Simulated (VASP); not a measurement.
# CrN2 (Pnnm) in VASP: reference runs, part 2 of 2

VASP 6.6.1.

## 3. Single point, PBE, collinear spin, ferromagnetic start (atoms moved at random, drawn with an rms of 0.05 Å)

The input, INCAR:

```
SYSTEM = CrN2
  PREC = Accurate
  ENCUT = 520
  EDIFF = 1E-7
  ISMEAR = -1
  SIGMA = 0.05
  LREAL = .False.
  LASPH = .True.
  NELM = 100
  ALGO = Normal
  ISIF = 2
  LWAVE = .False.
  LCHARG = .True.
  ISPIN = 2
  MAGMOM = 3 3 0 0 0 0
  LORBIT = 11
  LMAXMIX = 4
  GGA = PE
  LELF = .True.
  LVHAR = .True.
  NBANDS = 35
```

The input, KPOINTS:

```
regular mesh
0
Gamma
  7 6 10
  0 0 0
```

The input, POSCAR:

```
CrN2
1.0
    3.9017860000      0.0000000000      0.0000000000
    0.0000000000      4.8095120000      0.0000000000
    0.0000000000      0.0000000000      2.7841700000
Cr N
2 4
Direct
   -0.0035960000      0.0086070000      0.0156060000
    0.4969750000      0.5086110000      0.4907700000
    0.8613350000      0.5905820000     -0.0056250000
    0.1260710000      0.4144760000     -0.0079130000
    0.3610540000      0.9124440000      0.4867560000
    0.6413560000      0.0859200000      0.4839660000
```

Potentials or basis: VASP PAW PBE potentials, release 64 (Cr_pv, N).

On the command line:

```sh
cat potpaw_PBE.64/Cr_pv/POTCAR potpaw_PBE.64/N/POTCAR > POTCAR
mpirun -np 1 vasp_std > vasp.out
```

OUTCAR:

```text
SYSTEM = CrN2
   PREC = Accurate
   ENCUT = 520
   EDIFF = 1E-7
   ISMEAR = -1
   LREAL = .False.
   LASPH = .True.
   NELM = 100
   ISIF = 2
   ISPIN = 2
   LORBIT = 11
   GGA = PE

 ion  position               nearest neighbor table
   1  0.996  0.009  0.016-   6 1.94   5 1.99   4 2.02   6 2.06   3 2.08   5 2.10
   2  0.497  0.509  0.491-   5 2.01   3 2.02   3 2.04   4 2.06   4 2.06   6 2.11
   3  0.861  0.591  0.994-   4 1.34   2 2.02   2 2.04   1 2.08
   4  0.126  0.414  0.992-   3 1.34   1 2.02   2 2.06   2 2.06
   5  0.361  0.912  0.487-   6 1.38   1 1.99   2 2.01   1 2.10
   6  0.641  0.086  0.484-   5 1.38   1 1.94   1 2.06   2 2.11

  LATTYP: Found a simple orthorhombic cell.
 ALAT       =     2.7841700000
 B/A-ratio  =     1.4014180169
 C/A-ratio  =     1.7274491141

  Lattice vectors:

 A1 = (   0.0000000000,   0.0000000000,   2.7841700000)
 A2 = (   3.9017860000,   0.0000000000,   0.0000000000)
 A3 = (   0.0000000000,   4.8095120000,   0.0000000000)

Analysis of symmetry for initial positions (statically):
=====================================================================
 Subroutine PRICEL returns:
 Original cell was already a primitive cell.

 Routine SETGRP: Setting up the symmetry group for a
 simple orthorhombic supercell.

 Subroutine GETGRP returns: Found  1 space group operations
 (whereof  1 operations were pure point group operations)
 out of a pool of  8 trial point group operations.

The static configuration has the point symmetry C_1 .

Analysis of symmetry for dynamics (positions and initial velocities):
=====================================================================
 Subroutine PRICEL returns:
 Original cell was already a primitive cell.

 Routine SETGRP: Setting up the symmetry group for a
 simple orthorhombic supercell.

 Subroutine GETGRP returns: Found  1 space group operations
 (whereof  1 operations were pure point group operations)
 out of a pool of  8 trial point group operations.

The dynamic configuration has the point symmetry C_1 .

Analysis of structural, dynamic, and magnetic symmetry:
=====================================================================
 Subroutine PRICEL returns:
 Original cell was already a primitive cell.

 Routine SETGRP: Setting up the symmetry group for a
 simple orthorhombic supercell.

 Subroutine GETGRP returns: Found  1 space group operations
 (whereof  1 operations were pure point group operations)
 out of a pool of  8 trial point group operations.

The overall configuration has the point symmetry C_1 .

 Subroutine INISYM returns: Found  1 space group operations
 (whereof  1 operations are pure point group operations),
 and found     1 'primitive' translations

----------------------------------------------------------------------------------------

                                     Primitive cell

  volume of cell :      52.2469

  direct lattice vectors                    reciprocal lattice vectors
     3.901786000  0.000000000  0.000000000     0.256292887  0.000000000  0.000000000
     0.000000000  4.809512000  0.000000000     0.000000000  0.207921303  0.000000000
     0.000000000  0.000000000  2.784170000     0.000000000  0.000000000  0.359173470

  length of vectors
     3.901786000  4.809512000  2.784170000     0.256292887  0.207921303  0.359173470

[... 94 lines left out ...]
   ISIF   =      2    stress and relaxation
   ISYM   =      2    0-nonsym 1-usesym 2-fastsym
   POTIM  = 0.5000    time-step for ionic-motion
   TEBEG  =    0.0;   TEEND  =   0.0 temperature during run
   PSTRESS=    0.0 pullay stress
   NELECT =      44.0000    total number of electrons
   NUPDOWN=      -1.0000    fix difference up-down
   EMIN   =  10.00;   EMAX   =-10.00  energy-range for DOS
   EFERMI =   0.00;   METHOD = LEGACY
   ISMEAR =    -1;   SIGMA  =   0.05  broadening in eV -4-tet -1-fermi 0-gaus
   EFERMI_NEDOS =   21; number of points for ismear=-14 and -15
   IALGO  =     38    algorithm
   IMIX   =      4    mixing-type and parameters
     AMIX     =   0.40;   BMIX     =  1.00
     AMIX_MAG =   1.60;   BMIX_MAG =  1.00
  volume/ion in A,a.u.               =       8.71        58.76
  Fermi-wavevector in a.u.,A,eV,Ry     =   1.545986  2.921491 32.518928  2.390074
  Thomas-Fermi vector in A             =   2.651287
   LORBIT       =     11    0 simple, 1 ext, 2 COOP (PROOUT), +10 PAW based schemes
   GGA     = PE    functional components
   LHFCALC =     F    Hartree Fock is set to
   AEXX    =    0.0000 exact exchange contribution
   IVDW    =     0    specifies the selected vdW correction
   LEPSILON=     F    determine dielectric tensor
   LRPA    =     F    only Hartree local field effects (RPA)
 spin polarized calculation
  energy-cutoff  :      520.00
  volume of cell :       52.25
 maximum number of plane-waves:      1432
 NGX is ok and might be reduce to    30
   NGX = 15   NGY = 17   NGZ = 11

 number of electron      44.0000000 magnetization       4.2033478

 Free energy of the ion-electron system (eV)
  ---------------------------------------------------
  ext. energy  EPLUGINS =         0.00000000
  ---------------------------------------------------
  free energy    TOTEN  =       -52.75793262 eV

  energy without entropy =      -52.74940642  energy(sigma->0) =      -52.75366952

 E-fermi :   8.1726     XC(G=0): -12.6489

 val. band max:        8.1690682649   @ k =  -0.4286   0.3333  -0.1000
 cond. band min:       8.1736135823   @ k =   0.4286   0.5000   0.1000
 fundamental gap:      0.0045453175
 Fermi energy:         8.1725610976

 spin component 1

 k-point     1 :       0.0000    0.0000    0.0000
  band No.  band energies     occupation
      1     -36.0484      1.00000
      2     -36.0059      1.00000
      3     -35.9428      1.00000
      4     -35.9223      1.00000
      5     -35.8990      1.00000
      6     -35.8876      1.00000
[... 877 lines left out ...]
     33      16.0971      0.00000
     34      16.7793      0.00000

 [... further k-points ...]

 spin component 2

 k-point     1 :       0.0000    0.0000    0.0000
  band No.  band energies     occupation
      1     -33.9410      1.00000
      2     -33.8459      1.00000
      3     -33.8219      1.00000
      4     -33.7260      1.00000
      5     -33.4721      1.00000
      6     -33.3963      1.00000
[... 877 lines left out ...]
     33      16.9962      0.00000
     34      17.0998      0.00000

 [... further k-points ...]

 [bands above 34 left out]

------------------------ aborting loop because EDIFF is reached ----------------------------------------

  FORCE on cell =-STRESS in cart. coord.  units (eV):
  Direction    XX          YY          ZZ          XY          YZ          ZX
  --------------------------------------------------------------------------------------
  -------------------------------------------------------------------------------------
  Total       -0.3949940     -0.2898414      0.4252038     -0.6471194      0.0229949     -0.2263491
  in kB      -12.1126969     -8.8881372     13.0390961    -19.8442562      0.7051498     -6.9411127
  external PRESSURE =      -2.6539126 kB  Pullay stress =       0.0000000 kB

 VOLUME and BASIS-vectors are now :
 -----------------------------------------------------------------------------
  energy-cutoff  :      520.00
  volume of cell :       52.25
      direct lattice vectors                 reciprocal lattice vectors
     3.901786000  0.000000000  0.000000000     0.256292887  0.000000000  0.000000000
     0.000000000  4.809512000  0.000000000     0.000000000  0.207921303  0.000000000
     0.000000000  0.000000000  2.784170000     0.000000000  0.000000000  0.359173470

 POSITION                                       TOTAL-FORCE (eV/Angst)
 -----------------------------------------------------------------------------------
      3.88776      0.04140      0.04345         0.321497     -0.387803     -0.418676
      1.93909      2.44617      1.36639        -0.140049     -0.425227      0.096534
      3.36074      2.84041      2.76851        -0.269008      0.368387     -0.003745
      0.49190      1.99343      2.76214         0.549531     -0.096393      0.051509
      1.40876      4.38841      1.35521         0.504055      0.334925      0.053045
      2.50243      0.41323      1.34744        -0.966027      0.206111      0.221334
 -----------------------------------------------------------------------------------
    total drift:                                0.000206     -0.000168      0.000542

  FREE ENERGIE OF THE ION-ELECTRON SYSTEM (eV)
  ---------------------------------------------------
  free  energy   TOTEN  =       -52.7579326199 eV

  energy  without entropy=      -52.7494064159  energy(sigma->0) =      -52.75366952

 total charge

# of ion       s       p       d       tot
------------------------------------------
    1        0.344   6.398   4.155  10.897
    2        0.332   6.373   4.135  10.840
    3        1.254   2.525   0.000   3.779
    4        1.253   2.524   0.000   3.777
    5        1.253   2.499   0.000   3.752
    6        1.253   2.503   0.000   3.755
--------------------------------------------------
tot          5.689  22.822   8.290  36.800

 magnetization (x)

# of ion       s       p       d       tot
------------------------------------------
    1        0.014   0.019   2.111   2.144
    2        0.015   0.020   2.216   2.251
    3       -0.004  -0.087   0.000  -0.090
    4       -0.004  -0.092   0.000  -0.096
    5       -0.004  -0.090   0.000  -0.094
    6       -0.003  -0.080   0.000  -0.082
--------------------------------------------------
tot          0.014  -0.309   4.327   4.032
```

Wall time 14 min (1 thread of Intel Xeon Platinum 8488C (Sapphire Rapids), shared host); peak memory 0.58 GiB.

What came out:

| Item | Value |
| --- | --- |
| Free energy | -52.7579 eV |
| Pressure | -0.3 GPa |
| Largest force | 1.012 eV/Å |
| Band gap on the k mesh | none (metal or under the smearing width) |
| Net moment | 4.20 μB per cell |
| Site moments | Cr +2.14, +2.25; N -0.09, -0.10, -0.08 μB |
| Valence electrons inside the program's atomic spheres | Cr 10.90, 10.84; N 3.78, 3.75 |

Forces in eV/Å, atoms in the order of the input:
```
Cr   0.321 -0.388 -0.419
Cr  -0.140 -0.425  0.097
N   -0.269  0.368 -0.004
N    0.550 -0.096  0.052
N    0.504  0.335  0.053
N   -0.966  0.206  0.221
```

Caveat: only a ferromagnetic start was run, and an antiferromagnetic order may lie lower in energy.
